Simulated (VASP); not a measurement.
**ZrS2 with LDA: from relaxation to properties**

How well does LDA reproduce what experiment finds for ZrS2? The cell is relaxed first, and properties follow on it. The steps: relaxing cell and atoms (LDA), second relaxation, density, ELF and potential (LDA), band structure (LDA), density of states (LDA), zone-centre phonons (LDA), volume scan with LDA and fit for LDA. The start is a computed cell from the Materials Project.

Program: VASP 6.6.1. Level of theory: LDA; plane waves and PAW (Zr_sv, S). Results are calculated unless marked as measured.

Experimental background.

“High temperature equilibrium of 3D and 2D chalcogenide perovskites” (2022, arxiv:2212.01429) quotes from earlier work for ZrS2, trigonal layered 1T (bulk crystal): lattice constant a 3.663 Å [Literature value quoted for comparison; measurement temperature not given]; lattice constant c 5.821 Å [Literature value quoted for comparison; measurement temperature not given].

For ZrS2, 1T octahedral layered (bulk crystal), “Stress-Tuned Optical Transitions in Layered 1T-MX2 (M= Hf, Zr, Sn; X= S, Se) Crystals” (2022, arxiv:2210.12074) quotes earlier work: band gap (fundamental indirect gap, quoted from earlier experiment) 1.68 eV [Literature value; other experiments cited in the same table give 1.70 and 1.78 eV.].

“Deviatoric stress-induced metallization, layer reconstruction and collapse of van der Waals bonded zirconium disulfide” (2024, pmc:11193816) reports for ZrS2, 1T trigonal (phase I), by Raman scattering, 532 nm (commercial powder at ambient conditions): Raman mode (Eg in-plane) 248.8 cm⁻¹; Raman mode (A1g out-of-plane) 332.7 cm⁻¹ [Overlaps with a broad neighbouring peak at 312.7 cm-1].

## Step 1: The starting structure

Before any relaxation, the start is as follows. The structure is trigonal, space group P-3m1 (No. 164). Conventional cell: a = 3.691 Å, b = 3.691 Å, c = 6.041 Å, α = 90.00°, β = 90.00°, γ = 120.00°. Zr has 6 S at 2.57 Å nearest. S has 3 Zr at 2.57 Å nearest. Farther neighbours and most contacts between anions are not listed.

Coordinates:

```
Zr S
1.0
     3.69138    0.00000    0.00000
    -1.84569    3.19683    0.00000
     0.00000    0.00000    6.04108
Zr S
1 2
Direct
  0.00000 0.00000 0.00000
  0.66667 0.33333 0.76209
  0.33333 0.66667 0.23791
```

## Step 2: Relaxing cell and atoms (LDA)

Properties are meant for the cell that this level of theory prefers, so cell and atoms are relaxed first (ISIF = 3) until forces and stress are small; EDIFFG sets the threshold. LDA, the lowest rung, knows the local density alone.

File INCAR:

```
SYSTEM = ZrS2
PREC = Accurate
ENCUT = 400
EDIFF = 1E-06
NELM = 100
ISMEAR = 0
SIGMA = 0.05
LREAL = .FALSE.
ALGO = Normal
GGA = CA
NBANDS = 18
LORBIT = 11
LWAVE = .FALSE.
LCHARG = .FALSE.
KPAR = 2
IBRION = 2
NSW = 60
ISIF = 3
EDIFFG = -0.01
```

File POSCAR:

```
ZrS2
1.0
    3.6913825498      0.0000000000      0.0000000000
   -1.8456912749      3.1968310632      0.0000000000
    0.0000000000      0.0000000000      6.0410770100
Zr S
1 2
Direct
    0.0000000000      0.0000000000      0.0000000000
    0.6666666700      0.3333333300      0.7620900300
    0.3333333300      0.6666666700      0.2379099700
```

File KPOINTS:

```
Automatic mesh
0
Gamma
7 7 4
0 0 0
```

PAW data sets: Zr_sv and S (LDA family, release 64).

Launch:

```sh
$ mpirun -np 2 vasp_std
```

The log of the run:

```text
[banner, memory and clock lines left out]
running    2 mpi-ranks, on    1 nodes
 distrk:  each k-point on    1 cores,    2 groups
 distr:  one band on    1 cores,    1 groups

 POSCAR found type information on POSCAR ZrS
 POSCAR found :  2 types and       3 ions
 LDA part: xc-table for (Slater(with rela. corr.)+CA(PZ))
 , standard interpolation
 POSCAR, INCAR and KPOINTS ok, starting setup
 FFT: planning ... GRIDC
 FFT: planning ... GRID_SOFT
 FFT: planning ... GRID
 WAVECAR not read
 entering main loop
       N       E                     dE             d eps       ncg     rms          rms(c)
DAV:   1     0.140578693458E+03    0.14058E+03   -0.10452E+04  1016   0.101E+03
DAV:   2    -0.172784906684E+02   -0.15786E+03   -0.15525E+03  1314   0.261E+02
DAV:   3    -0.252970556500E+02   -0.80186E+01   -0.79874E+01  1684   0.544E+01
DAV:   4    -0.254739166493E+02   -0.17686E+00   -0.17672E+00  1458   0.704E+00
DAV:   5    -0.254780826995E+02   -0.41661E-02   -0.41653E-02  1524   0.947E-01    0.159E+01
DAV:   6    -0.234061235721E+02    0.20720E+01   -0.67628E+00  1168   0.145E+01    0.762E+00
DAV:   7    -0.233227355806E+02    0.83388E-01   -0.55279E-01  1474   0.414E+00    0.367E+00
DAV:   8    -0.233116865556E+02    0.11049E-01   -0.85813E-02  1268   0.171E+00    0.503E-01
DAV:   9    -0.233106016325E+02    0.10849E-02   -0.99119E-03  1254   0.630E-01    0.470E-01
DAV:  10    -0.233105924973E+02    0.91352E-05   -0.18253E-03  1276   0.307E-01    0.211E-01
DAV:  11    -0.233105349280E+02    0.57569E-04   -0.15122E-04  1282   0.787E-02    0.611E-02
DAV:  12    -0.233105365071E+02   -0.15791E-05   -0.37174E-05  1248   0.322E-02    0.337E-02
DAV:  13    -0.233105350277E+02    0.14794E-05   -0.39519E-06  1150   0.104E-02    0.135E-02
DAV:  14    -0.233105349835E+02    0.44248E-07   -0.23881E-07   658   0.290E-03
   1 F= -.23310535E+02 E0= -.23310535E+02  d E =-.233105E+02
 curvature:   0.00 expect dE= 0.000E+00 dE for cont linesearch  0.000E+00
 trial: gam= 0.00000 g(F)=  0.768E-02 g(S)=  0.200E+00 ort = 0.000E+00 (trialstep = 0.100E+01)
 search vector abs. value=  0.208E+00
 bond charge predicted
       N       E                     dE             d eps       ncg     rms          rms(c)
DAV:   1    -0.245863645044E+02   -0.12758E+01   -0.41166E+01  1148   0.537E+01    0.137E+01
DAV:   2    -0.234786261056E+02    0.11077E+01   -0.23108E+00  1136   0.134E+01    0.407E+00
DAV:   3    -0.232450938186E+02    0.23353E+00   -0.12828E+00  1474   0.716E+00    0.189E+00
DAV:   4    -0.232668623911E+02   -0.21769E-01   -0.59229E-02  1336   0.141E+00    0.991E-01
DAV:   5    -0.232802994769E+02   -0.13437E-01   -0.43017E-02  1732   0.977E-01    0.347E-01
DAV:   6    -0.232818857850E+02   -0.15863E-02   -0.31592E-03  1764   0.329E-01    0.100E-01
DAV:   7    -0.232818496750E+02    0.36110E-04   -0.16506E-04  1212   0.106E-01    0.287E-02
DAV:   8    -0.232818452432E+02    0.44318E-05   -0.24201E-05  1540   0.280E-02    0.537E-03
DAV:   9    -0.232818451268E+02    0.11641E-06   -0.10969E-06   834   0.839E-03
   2 F= -.23281845E+02 E0= -.23281845E+02  d E =0.286899E-01
[... from here on, the cycles between the ionic steps are left out ...]
   3 F= -.23359009E+02 E0= -.23359009E+02  d E =-.484743E-01
   4 F= -.23359014E+02 E0= -.23359014E+02  d E =-.484786E-01
   5 F= -.23365834E+02 E0= -.23365834E+02  d E =-.682052E-02
   6 F= -.23370504E+02 E0= -.23370504E+02  d E =-.114901E-01
   7 F= -.23376275E+02 E0= -.23376275E+02  d E =-.577167E-02
   8 F= -.23390201E+02 E0= -.23390201E+02  d E =-.196971E-01
   9 F= -.23383503E+02 E0= -.23383503E+02  d E =-.129988E-01
  10 F= -.23394582E+02 E0= -.23394582E+02  d E =-.240788E-01
  11 F= -.23394946E+02 E0= -.23394946E+02  d E =-.244427E-01
  12 F= -.23385837E+02 E0= -.23385837E+02  d E =0.910927E-02
 trial-energy change:    0.009109  1 .order    0.008983   -0.004050    0.022016
 step:   0.3996(harm=  0.4094)  dis= 0.00224  next Energy=   -23.395253 (dE=-0.307E-03)
 bond charge predicted
       N       E                     dE             d eps       ncg     rms          rms(c)
DAV:   1    -0.234169164692E+02   -0.31080E-01   -0.12695E+00  1034   0.868E+00    0.190E+00
DAV:   2    -0.233998904290E+02    0.17026E-01   -0.73443E-02  1132   0.214E+00    0.680E-01
DAV:   3    -0.233947362484E+02    0.51542E-02   -0.17723E-02  1384   0.959E-01    0.171E-01
DAV:   4    -0.233949966515E+02   -0.26040E-03   -0.16438E-03  1516   0.219E-01    0.103E-01
DAV:   5    -0.233951952472E+02   -0.19860E-03   -0.35803E-04  1772   0.924E-02    0.580E-02
DAV:   6    -0.233952548476E+02   -0.59600E-04   -0.10392E-04  1792   0.561E-02    0.157E-02
DAV:   7    -0.233952551350E+02   -0.28740E-06   -0.52665E-06  1092   0.162E-02
  13 F= -.23395255E+02 E0= -.23395255E+02  d E =-.308777E-03
 curvature:  -0.31 expect dE=-0.309E-05 dE for cont linesearch -0.115E-07
 trial: gam=-0.03023 g(F)=  0.448E-05 g(S)=  0.551E-05 ort =-0.930E-05 (trialstep = 0.219E+01)
 search vector abs. value=  0.127E-04
 reached required accuracy - stopping structural energy minimisation
```

It took 88 s on 2 MPI ranks of Intel Xeon Platinum 8488C (Sapphire Rapids), shared host; peak memory 0.28 GiB.

The logs omit lines about the potential files and the build; timing stands in the text.

From OUTCAR (step 2):

```text
ion  position               nearest neighbor table
   1  0.000  0.000  0.000-   2 2.57   3 2.57   3 2.57   2 2.57   2 2.57   3 2.57
   2  0.667  0.333  0.762-   1 2.57   1 2.57   1 2.57
   3  0.333  0.667  0.238-   1 2.57   1 2.57   1 2.57

  LATTYP: Found a hexagonal cell.
 ALAT       =     3.6913825498
 C/A-ratio  =     1.6365350728

 Subroutine GETGRP returns: Found 12 space group operations
 (whereof 12 operations were pure point group operations)

The static configuration has the point symmetry D_3d.

 Found     28 irreducible k-points:

   k-points           NKPTS =     28   k-points in BZ     NKDIM =     28   number of bands    NBANDS=     18

   dimension x,y,z NGX =    24 NGY =   24 NGZ =   40
   dimension x,y,z NGXF=    48 NGYF=   48 NGZF=   80

   ENCUT  =  400.0 eV  29.40 Ry    5.42 a.u.   6.02  6.02  9.85*2*pi/ulx,y,z

   NELECT =      24.0000    total number of electrons

 k-points in reciprocal lattice and weights: Automatic mesh
   0.00000000  0.00000000  0.00000000       0.005
   0.14285714  0.00000000  0.00000000       0.031
   0.28571429  0.00000000  0.00000000       0.031
   0.42857143  0.00000000  0.00000000       0.031
   0.14285714  0.14285714  0.00000000       0.031
   0.28571429  0.14285714  0.00000000       0.061
   0.42857143  0.14285714  0.00000000       0.031
   0.28571429  0.28571429  0.00000000       0.031
   0.00000000  0.00000000  0.25000000       0.010
[...]
0.42857143  0.14285714  0.50000000       0.031
   0.28571429  0.28571429  0.50000000       0.031

 average (electrostatic) potential at core
       1 -78.0719       2 -85.6630       3 -85.6630

 E-fermi :   5.8536

 k-point     1 :       0.0000    0.0000    0.0000
  band No.  band energies     occupation
    ...
      8       2.4561      2.00000
      9       2.4561      2.00000
     10       5.3137      2.00000
     11       5.3137      2.00000
     12       5.5673      2.00000
     13       6.8402      0.00000
     14       6.8402      0.00000
     15       7.5253      0.00000
     16      10.1848      0.00000
     17      10.1848      0.00000
    ...

 k-point     2 :       0.1429    0.0000    0.0000
  band No.  band energies     occupation
    ...
      8       2.2821      2.00000
      9       2.5875      2.00000
     10       4.0348      2.00000
     11       4.7543      2.00000
     12       5.4139      2.00000
     13       6.8761      0.00000
     14       7.4584      0.00000
     15       7.7871      0.00000
     16       9.9354      0.00000
     17      10.2162      0.00000
    ...

 k-point     3 :       0.2857    0.0000    0.0000
  band No.  band energies     occupation
    ...
      8       1.9878      2.00000
      9       2.4779      2.00000
     10       2.7965      2.00000
     11       4.1665      2.00000
     12       4.5177      2.00000
     13       6.5301      0.00000
     14       8.1647      0.00000
     15       8.4495      0.00000
     16      10.6770      0.00000
     17      10.7259      0.00000
    ...

  Total        0.0115430      0.0115430      0.0087219      0.0000000      0.0000000     -0.0000000
  in kB        0.2928053      0.2928053      0.2212437      0.0000000      0.0000000     -0.0000000
  external PRESSURE =       0.2689514 kB  Pullay stress =       0.0000000 kB

  energy-cutoff  :      400.00
  volume of cell :       63.16
      direct lattice vectors                 reciprocal lattice vectors
     3.596604804 -0.000000000  0.000000000     0.278040000  0.160526469 -0.000000000
    -1.798302402  3.114751128 -0.000000000     0.000000000  0.321052938 -0.000000000
     0.000000000  0.000000000  5.638105578    -0.000000000  0.000000000  0.177364540

 POSITION                                       TOTAL-FORCE (eV/Angst)
 -----------------------------------------------------------------------------------
      3.59660     -0.00000      0.00000        -0.000000     -0.000000      0.000000
      1.79830      1.03825      4.18580         0.000000      0.000000      0.006816
     -0.00000      2.07650      1.45230        -0.000000     -0.000000     -0.006816
 -----------------------------------------------------------------------------------
    total drift:                                0.000000     -0.000000     -0.000000

  FREE ENERGIE OF THE ION-ELECTRON SYSTEM (eV)
  ---------------------------------------------------
  free  energy   TOTEN  =       -23.3952551350 eV

  energy  without entropy=      -23.3952551350  energy(sigma->0) =      -23.39525514

 reached required accuracy - stopping structural energy minimisation

 total charge
# of ion       s       p       d       tot
------------------------------------------
    1        2.181   6.030   1.523   9.735
    2        1.346   2.405   0.000   3.751
    3        1.346   2.405   0.000   3.751
--------------------------------------------------
tot          4.872  10.840   1.523  17.236

[... 3 further parts left out ...]
```

CONTCAR:

```
ZrS2
   1.00000000000000
     3.5966048043696035   -0.0000000000000000    0.0000000000000000
    -1.7983024021848018    3.1147511279449058   -0.0000000000000001
     0.0000000000000000    0.0000000000000001    5.6381055781430840
  Zr              S
     1     2
Direct
     1.0000000000000000    0.0000000000000000    0.0000000000000000
     0.6666666699999979    0.3333333300000021    0.7424126877633253
     0.3333333300000021    0.6666666699999979    0.2575873122366746
```

The gap is read on the k-mesh alone, so it is an upper bound where the band edges lie off the mesh. The bonds form layers, held to each other by dispersion, which LDA lacks; its overbinding stands in for it by accident. After so large a change of volume the plane waves of the start cell no longer fit, so the final stress carries a basis-set error. The run keeps the 12 symmetry operations of its start, so it cannot find a distortion of lower symmetry.

Step by step:

```tsv
step	energy less that of the first step (eV)	largest force (eV/Å)	pressure (GPa)	volume (Å³)
1	0.0000	0.2821	-4.51	71.29
2	0.0287	1.0900	6.43	64.61
3	-0.0485	0.2806	-0.19	68.23
4	-0.0485	0.2931	-0.09	68.17
5	-0.0553	0.2134	-0.11	67.74
6	-0.0600	0.0633	-0.15	66.96
7	-0.0657	0.0580	-0.14	66.38
8	-0.0797	0.0415	-0.03	64.65
9	-0.0730	0.0384	0.91	61.17
10	-0.0840	0.0568	0.33	63.49
11	-0.0844	0.0448	0.43	63.01
12	-0.0753	0.2871	-2.09	63.99
13	-0.0847	0.0068	0.03	63.16
```

```tsv
conventional cell, symmetrised	before	after	change
a (Å)	3.691	3.597	-2.6 %
b (Å)	3.691	3.597	-2.6 %
c (Å)	6.041	5.638	-6.7 %
volume (Å³/atom)	23.76	21.05	-11.4 %
```

The atoms that moved most (Å, as changes of fractional coordinates times the final cell):

```tsv
atom	dx	dy	dz	length
S3	0.000	0.000	0.111	0.111
S2	0.000	0.000	-0.111	0.111
```

The relaxed structure:

```
Zr S
1.0
     3.59660    0.00000    0.00000
    -1.79830    3.11475    0.00000
     0.00000    0.00000    5.63811
Zr S
1 2
Cartesian
  0.0000 0.0000 0.0000
  1.7983 1.0383 4.1858
  0.0000 2.0765 1.4523
```

This step gave:

* electrons: 24
* bands: 18
* irreducible k-points: 28
* symmetry operations: 12
* free energy (TOTEN): -23.40 eV
* Fermi energy: 5.854 eV
* pressure: 0.02690 GPa
* metallic: no
* valence top at k: 0, 0, 0
* conduction bottom at k: 0.4286, 0, 0.5
* least direct gap at k: 0, 0, 0
* SCF cycles over all ionic steps: 106
* gap on the k-mesh: 0.5135 eV
* least direct gap on the k-mesh: 1.273 eV

It ends with a largest force of 0.007 eV/Å and a pressure of 0.03 GPa.

(Continued in part 2 of 5.)

[Lines on the potential files, build, host, timing and source positions are cut from VASP's logs without a mark.]

[Logs are printed without paths, hosts, clocks, repeated set-up lines and the standing remarks that a program may print on its own settings, such as how far it seeks lower states.]

[Hosts, paths, dates, database ids (printed as entryN), source tags and the programs' standing remarks are cut or masked in the printed files.]

[A measured line is paired with the nearest computed mode of its activity, which favours agreement.]

[In band tables of VASP the shares of atoms and orbitals are scaled to a sum of 1 inside the atoms' spheres.]
